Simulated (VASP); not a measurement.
# CdS: vacuum levels of a slab or layer

CdS, slab, 4 atoms in the cell. LDA; PAW potentials Cd, S (LDA set).

Crystal: CdS, F-43m; Vacuum (Å): 25; k-point spacing in the plane (1/Å): 0.16; Face: (1 1 1); Atomic planes: 4; Dipole correction: yes; Starting cell: bulk cell relaxed first with the same functional.

## Input

INCAR:
```
SYSTEM = CdS
PREC = Accurate
ENCUT = 500
EDIFF = 1E-7
ISMEAR = 0
SIGMA = 0.1
LREAL = .FALSE.
LASPH = .TRUE.
ALGO = Normal
NELM = 150
LWAVE = .FALSE.
LCHARG = .FALSE.
GGA = CA
KPAR = 4
LVHAR = .TRUE.
LVACPOTAV = .TRUE.
LDIPOL = .TRUE.
IDIPOL = 3
DIPOL = 0.5 0.5 0.5
AMIN = 0.01
```

KPOINTS:
```
Automatic mesh
0
Gamma
  12 12 1
  0 0 0
```

POSCAR:
```
CdS
1.0
    4.0734444708      0.0000000000      0.0000000000
   -2.0367222353      3.5277063925      0.0000000000
    0.0000000000      0.0000000000     29.1574418536
Cd S
2 2
Direct
    0.4166666667      0.2083333333      0.4572242119
    0.0833333333      0.5416666667      0.5712929803
    0.7500000000      0.8750000000      0.4287070197
    0.4166666666      0.2083333333      0.5427757881
```

Commands:
```
cat potpaw_LDA.64/Cd/POTCAR potpaw_LDA.64/S/POTCAR > POTCAR
mpirun -np 4 vasp_std > vasp.out
```

## Result

- Work function, upper and lower face (eV): 2.90, 6.67
- Gap on the mesh (eV): 0.00

Work function: 2.90 eV on the upper face and 6.67 eV on the lower.

Limits: This is an ideal polar cut with unlike, charged faces; real surfaces reconstruct or end otherwise.

VASP 6.6.1 took 171 s on 4 cores (Intel Xeon Platinum 8259CL @ 2.50GHz (Skylake/Cascade Lake)), a shared host.
